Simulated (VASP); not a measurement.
# A point defect in a supercell of CoSn, part 2 of 3

Wanted: what a point defect costs in CoSn and how the lattice relaxes round it. The start is a computed cell from the Materials Project.

VASP 6.6.1, plane waves and PAW; the level of theory is named at each step.

Still holding for the runs below: The magnetic state follows from one typed start and may not be the lowest.

So far. Step 2 (Relaxing the host crystal): The run ended after 4 ionic steps, 0.012 eV below its first step, once forces and stress met EDIFFG = -0.02.

## 3. The perfect supercell

Level of this step: r2SCAN, spin-polarised from a ferromagnetic start; plane waves and PAW (Sn, Co) (VASP).

System of this step: CoSn. Symmetry: P6/mmm, No. 191, hexagonal system. The conventional cell has a = 5.242 Å, b = 5.242 Å, c = 4.238 Å, α = 90.00°, β = 90.00°, γ = 120.00°. Nearest to Sn lie 6 Co at 2.62 Å. Nearest to Sn lie 6 Co at 2.60 Å. Nearest to Co lie 6 Sn at 2.60 to 2.62 Å and 4 Co at 2.62 Å. Nearest to Co lie 6 Sn at 2.60 to 2.62 Å and 4 Co at 2.62 Å. Farther neighbours are not listed.

The same cell, mesh and cutoff without the defect give the energy to subtract and, in a gapped host, the band edges to count from, so that most errors cancel.

INCAR reads:

```
SYSTEM = CoSn
PREC = Normal
ENCUT = 300
EDIFF = 1E-05
NELM = 120
ISMEAR = 1
SIGMA = 0.2
LREAL = Auto
ALGO = Normal
METAGGA = R2SCAN
LASPH = .TRUE.
NBANDS = 128
ISPIN = 2
MAGMOM = 0 0 0 0 0 0 0 0 0 0 0 0 2 2 2 2 2 2 2 2 2 2 2 2
LMAXMIX = 4
LORBIT = 11
LWAVE = .FALSE.
LCHARG = .FALSE.
KPAR = 4
```

POSCAR reads:

```
CoSn
1.0
   -7.8628610376      4.5396249366      4.2378212794
    7.8628610376     -4.5396249366      4.2378212794
    2.6209536792      4.5396249366     -4.2378212794
Sn Co
12 12
Direct
    0.0000000000      0.0000000000      0.0000000000
    0.5000000000      0.5000000000      0.0000000000
    0.5000000000      0.0000000000      0.5000000000
    0.0000000000      0.5000000000      0.5000000000
    0.5833333333      0.4166666667      0.5000000000
    0.0833333334      0.9166666666      0.5000000000
    0.0833333334      0.4166666667      0.0000000000
    0.5833333333      0.9166666666      0.0000000000
    0.4166666666      0.5833333333      0.5000000000
    0.9166666666      0.0833333334      0.5000000000
    0.9166666666      0.5833333333      0.0000000000
    0.4166666666      0.0833333333      0.0000000000
    0.0000000000      0.2500000000      0.2500000000
    0.5000000000      0.7500000000      0.2500000000
    0.5000000000      0.2500000000      0.7500000000
    0.0000000000      0.7500000000      0.7500000000
    0.2500000000      0.2500000000      0.5000000000
    0.7500000000      0.7500000000      0.5000000000
    0.7500000000      0.2500000000      0.0000000000
    0.2500000000      0.7500000000      0.0000000000
    0.2500000000      0.0000000000      0.2500000000
    0.7500000000      0.5000000000      0.2500000000
    0.7500000000      0.0000000000      0.7500000000
    0.2500000000      0.5000000000      0.7500000000
```

KPOINTS reads:

```
Automatic mesh
0
Gamma
4 4 4
0 0 0
```

The projector-augmented-wave data sets are Sn and Co (PBE family, release 64).

Command:

```sh
> mpirun -np 4 vasp_std
```

The program printed:

```text
[banner, memory and clock lines left out]
running    4 mpi-ranks, on    1 nodes
 distrk:  each k-point on    1 cores,    4 groups
 distr:  one band on    1 cores,    1 groups

 POSCAR found type information on POSCAR SnCo
 POSCAR found :  2 types and      24 ions
 [... a notice as in an earlier step ...]

 LDA part: xc-table for (None), standard interpolation
 POSCAR, INCAR and KPOINTS ok, starting setup
 FFT: planning ... GRIDC
 FFT: planning ... GRID_SOFT
 FFT: planning ... GRID
 WAVECAR not read
 entering main loop
       N       E                     dE             d eps       ncg     rms          rms(c)
DAV:   1     0.557563242144E+03    0.55756E+03   -0.44090E+04  9216   0.843E+02
DAV:   2    -0.396196847135E+03   -0.95376E+03   -0.88277E+03  9240   0.243E+02
DAV:   3    -0.479104142672E+03   -0.82907E+02   -0.75257E+02 10416   0.870E+01
DAV:   4    -0.481501109156E+03   -0.23970E+01   -0.23687E+01 10400   0.156E+01
DAV:   5    -0.481548188143E+03   -0.47079E-01   -0.47066E-01 12192   0.179E+00    0.362E+01
DAV:   6    -0.486825960260E+03   -0.52778E+01   -0.18032E+02 11056   0.957E+01    0.562E+01
DAV:   7    -0.452726216587E+03    0.34100E+02   -0.64425E+01 11216   0.580E+01    0.121E+01
DAV:   8    -0.453926263947E+03   -0.12000E+01   -0.10161E+01 12120   0.118E+01    0.725E+00
DAV:   9    -0.455126112543E+03   -0.11998E+01   -0.27298E+00 12088   0.160E+01    0.140E+01
DAV:  10    -0.454178015368E+03    0.94810E+00   -0.19663E+00 11280   0.171E+01    0.442E+00
DAV:  11    -0.454257625811E+03   -0.79610E-01   -0.32256E-01 11112   0.392E+00    0.115E+00
DAV:  12    -0.454295721480E+03   -0.38096E-01   -0.93282E-02 10616   0.139E+00    0.756E-01
DAV:  13    -0.454305456738E+03   -0.97353E-02   -0.15442E-02 12168   0.765E-01    0.551E-01
DAV:  14    -0.454311169070E+03   -0.57123E-02   -0.64607E-03 12416   0.354E-01    0.751E-01
DAV:  15    -0.454307316422E+03    0.38526E-02   -0.19970E-03 10800   0.309E-01    0.697E-01
DAV:  16    -0.454304636076E+03    0.26803E-02   -0.11957E-03 13768   0.235E-01    0.593E-01
DAV:  17    -0.454297496826E+03    0.71393E-02   -0.19729E-02 13728   0.101E+00    0.207E-01
DAV:  18    -0.454300274323E+03   -0.27775E-02   -0.50177E-03 10704   0.302E-01    0.180E-01
DAV:  19    -0.454300534000E+03   -0.25968E-03   -0.69506E-04 11712   0.159E-01    0.110E-01
DAV:  20    -0.454300646532E+03   -0.11253E-03   -0.16123E-04 12536   0.851E-02    0.848E-02
DAV:  21    -0.454300764667E+03   -0.11814E-03   -0.85950E-05 12488   0.707E-02    0.106E-01
DAV:  22    -0.454300701936E+03    0.62732E-04   -0.34247E-05  8104   0.418E-02    0.100E-01
DAV:  23    -0.454300626599E+03    0.75337E-04   -0.57103E-05  8608   0.615E-02    0.799E-02
DAV:  24    -0.454300544620E+03    0.81979E-04   -0.28900E-04 13816   0.113E-01    0.325E-02
DAV:  25    -0.454300622506E+03   -0.77886E-04   -0.92042E-05 11872   0.504E-02    0.291E-02
DAV:  26    -0.454300654678E+03   -0.32172E-04   -0.27888E-05  7632   0.426E-02    0.247E-02
DAV:  27    -0.454300655690E+03   -0.10123E-05   -0.13303E-05  5528   0.215E-02
   1 F= -.45430066E+03 E0= -.45428624E+03  d E =-.432489E-01  mag=     7.1650
```

It took 17 min on 4 MPI ranks of Intel Xeon Platinum 8259CL at 2.50GHz (Skylake/Cascade Lake), shared host; peak memory 2.6 GiB.

From OUTCAR (step 3):

```text
  LATTYP: Found a face centered orthorhombic cell.
 ALAT       =     8.4756425588
 B/A-ratio  =     1.2369345031
 C/A-ratio  =     2.1424334050

 Subroutine GETGRP returns: Found  8 space group operations
 (whereof  8 operations were pure point group operations)

The static configuration has the point symmetry D_2h.

 Found     18 irreducible k-points:

   k-points           NKPTS =     18   k-points in BZ     NKDIM =     18   number of bands    NBANDS=    128

   dimension x,y,z NGX =    42 NGY =   42 NGZ =   30
   dimension x,y,z NGXF=    84 NGYF=   84 NGZF=   60

   ENCUT  =  300.0 eV  22.05 Ry    4.70 a.u.  14.15 14.15  9.52*2*pi/ulx,y,z

   NELECT =     156.0000    total number of electrons

 E-fermi :   8.0312

 spin component 1
 k-point     1 :       0.0000    0.0000    0.0000
  band No.  band energies     occupation
    ...
     77       6.9764      1.00000
     78       6.9928      1.00000
     79       6.9961      1.00000
     80       7.8242      1.02839
     81       8.0204      0.54559
     82       8.0326      0.49402
     83       8.1278      0.13939
     84       8.1278      0.13939
     85       8.5889     -0.00029
     86       8.6081     -0.00018
    ...

 k-point     2 :       0.2500   -0.0000    0.0000
  band No.  band energies     occupation
    ...
     77       7.0388      1.00000
     78       7.3128      1.00000
     79       7.3655      1.00001
     80       7.8117      1.03250
     81       7.8487      1.01350
     82       8.0796      0.30160
     83       8.3946     -0.01379
     84       8.4576     -0.00510
     85       8.4653     -0.00444
     86       8.5095     -0.00185
    ...

 k-point     3 :       0.5000   -0.0000    0.0000
  band No.  band energies     occupation
    ...
     80       7.8411      1.01922
     81       7.8677      0.99444
     82       7.8677      0.99444
     83       7.9721      0.73843
     84       7.9721      0.73843
     85       8.5596     -0.00060
     86       8.5596     -0.00060
     87       8.7193     -0.00001
     88       8.7193     -0.00001
     89       8.9931     -0.00000
    ...

 k-point     4 :       0.2500    0.2500    0.0000
  band No.  band energies     occupation
    ...
     79       7.8362      1.02231
     80       7.8362      1.02231
     81       7.9184      0.90323
     82       7.9312      0.87017
     83       7.9312      0.87017
     84       8.0396      0.46443
     85       8.2563     -0.03373
     86       8.4773     -0.00355
     87       8.4773     -0.00355
     88       8.8325     -0.00000
    ...

  Total       -1.3075238     -1.5367836      0.8636311     -0.1985448     -0.0000000      0.0000000
  in kB       -5.1933579     -6.1039555      3.4302590     -0.7886007     -0.0000000      0.0000000
  external PRESSURE =      -2.6223515 kB  Pullay stress =       0.0000000 kB

  energy-cutoff  :      300.00
  volume of cell :      403.38
      direct lattice vectors                 reciprocal lattice vectors
    -7.862861038  4.539624937  4.237821279     0.000000000  0.110141258  0.117985155
     7.862861038 -4.539624937  4.237821279     0.095385127  0.055070629  0.117985155
     2.620953679  4.539624937 -4.237821279     0.095385127  0.165211887  0.000000000

 POSITION                                       TOTAL-FORCE (eV/Angst)
 -----------------------------------------------------------------------------------
      0.00000      0.00000      0.00000        -0.000000     -0.000000      0.000000
      0.00000      0.00000      4.23782        -0.000000     -0.000000      0.000000
     -2.62095      4.53962      0.00000         0.000000     -0.000000      0.000000
      5.24191      0.00000      0.00000         0.000000     -0.000000      0.000000
      0.00000      3.02642      2.11891        -0.002398      0.001385     -0.000000
      7.86286     -1.51321      2.11891        -0.002398      0.001385     -0.000000
      2.62095     -1.51321      2.11891        -0.002398      0.001385     -0.000000
      2.62095     -1.51321      6.35673        -0.002398      0.001385      0.000000
      2.62095      1.51321      2.11891         0.002398     -0.001385     -0.000000
     -5.24191      6.05283      2.11891         0.002398     -0.001385     -0.000000
     -2.62095      1.51321      6.35673         0.002398     -0.001385      0.000000
     -2.62095      1.51321      2.11891         0.002398     -0.001385      0.000000
      2.62095      0.00000      0.00000         0.000000     -0.000000      0.000000
      2.62095     -0.00000      4.23782        -0.000000     -0.000000      0.000000
      0.00000      4.53962      0.00000         0.000000     -0.000000      0.000000
      7.86286      0.00000      0.00000        -0.000000     -0.000000      0.000000
      1.31048      2.26981      0.00000         0.000000     -0.000000      0.000000
      1.31048      2.26981      4.23782        -0.000000     -0.000000      0.000000
     -3.93143      2.26981      4.23782         0.000000     -0.000000      0.000000
      3.93143     -2.26981      4.23782        -0.000000     -0.000000      0.000000
     -1.31048      2.26981      0.00000        -0.000000     -0.000000      0.000000
     -1.31048      2.26981      4.23782        -0.000000     -0.000000      0.000000
     -3.93143      6.80944      0.00000         0.000000     -0.000000      0.000000
      3.93143      2.26981      0.00000        -0.000000     -0.000000      0.000000
 -----------------------------------------------------------------------------------
    total drift:                               -0.000000      0.000000     -0.000000

  FREE ENERGIE OF THE ION-ELECTRON SYSTEM (eV)
  ---------------------------------------------------
  free  energy   TOTEN  =      -454.3006556902 eV

  energy  without entropy=     -454.2574067966  energy(sigma->0) =     -454.28623939

 total charge
# of ion       s       p       d       tot
------------------------------------------
    1        1.363   1.669   0.220   3.252
    2        1.363   1.669   0.220   3.252
    3        1.363   1.669   0.220   3.252
    4        1.363   1.669   0.220   3.252
    5        1.319   1.862   0.289   3.470
    6        1.319   1.862   0.289   3.470
    7        1.319   1.862   0.289   3.470
    8        1.319   1.862   0.289   3.470
    9        1.319   1.862   0.289   3.470
   10        1.319   1.862   0.289   3.470
   11        1.319   1.862   0.289   3.470
   12        1.319   1.862   0.289   3.470
   13        0.420   0.498   7.437   8.354
   14        0.420   0.498   7.437   8.354
   15        0.420   0.498   7.437   8.354
   16        0.420   0.498   7.437   8.354
   17        0.419   0.497   7.439   8.356
   18        0.419   0.497   7.439   8.356
   19        0.419   0.497   7.439   8.356
   20        0.419   0.497   7.439   8.356
   21        0.420   0.498   7.437   8.354
   22        0.420   0.498   7.437   8.354
   23        0.420   0.498   7.437   8.354
   24        0.420   0.498   7.437   8.354
--------------------------------------------------
tot         21.042  27.539  92.445 141.025

 magnetization (x)
# of ion       s       p       d       tot
------------------------------------------
    1       -0.002  -0.098   0.001  -0.100
    2       -0.002  -0.098   0.001  -0.100
    3       -0.002  -0.098   0.001  -0.100
    4       -0.002  -0.098   0.001  -0.100
    5       -0.004  -0.034  -0.013  -0.051
    6       -0.004  -0.034  -0.013  -0.051
    7       -0.004  -0.034  -0.013  -0.051
    8       -0.004  -0.034  -0.013  -0.051
    9       -0.004  -0.034  -0.013  -0.051
   10       -0.004  -0.034  -0.013  -0.051
   11       -0.004  -0.034  -0.013  -0.051
   12       -0.004  -0.034  -0.013  -0.051
   13        0.002  -0.001   0.676   0.677
   14        0.002  -0.001   0.676   0.677
   15        0.002  -0.001   0.676   0.677
   16        0.002  -0.001   0.676   0.677
   17        0.002  -0.001   0.666   0.667
   18        0.002  -0.001   0.666   0.667
   19        0.002  -0.001   0.666   0.667
   20        0.002  -0.001   0.666   0.667
   21        0.002  -0.001   0.676   0.677
   22        0.002  -0.001   0.676   0.677
   23        0.002  -0.001   0.676   0.677
   24        0.002  -0.001   0.676   0.677
--------------------------------------------------
tot         -0.022  -0.674   7.978   7.282

[... 11 further parts left out ...]
```

This step gave:

* electronic cycles: 27
* electrons: 156
* free energy (TOTEN): -454.3007 eV
* energy at zero smearing: -454.2862 eV
* Fermi energy: 8.031 eV
* moment of the cell, from the last line of the log: 7.165 μB

Spin moment in the PAW sphere by atom:

| atom | spin moment in the PAW sphere (μB) |
| --- | --- |
| Sn1 | -0.100 |
| Sn2 | -0.100 |
| Sn3 | -0.100 |
| Sn4 | -0.100 |
| Sn5 | -0.051 |
| Sn6 | -0.051 |
| Sn7 | -0.051 |
| Sn8 | -0.051 |
| Sn9 | -0.051 |
| Sn10 | -0.051 |
| Sn11 | -0.051 |
| Sn12 | -0.051 |
| Co13 | 0.677 |
| Co14 | 0.677 |
| Co15 | 0.677 |
| Co16 | 0.677 |
| Co17 | 0.667 |
| Co18 | 0.667 |
| Co19 | 0.667 |
| Co20 | 0.667 |
| Co21 | 0.677 |
| Co22 | 0.677 |
| Co23 | 0.677 |
| Co24 | 0.677 |

The host is treated as a metal, as its relaxation found a gap under 0.3 eV or none, and only the neutral defect is run.

(Continued in part 3 of 3.)

[Lines on the potential files, build, host, timing and source positions are cut from VASP's logs without a mark.]

[Logs are printed without paths, hosts, clocks, repeated set-up lines and the standing remarks that a program may print on its own settings, such as how far it seeks lower states.]

[Hosts, paths, dates, database ids (printed as entryN), source tags and the programs' standing remarks are cut or masked in the printed files.]

[In band tables of VASP the shares of atoms and orbitals are scaled to a sum of 1 inside the atoms' spheres.]

[Runs that stopped without an error message from VASP are left out.]
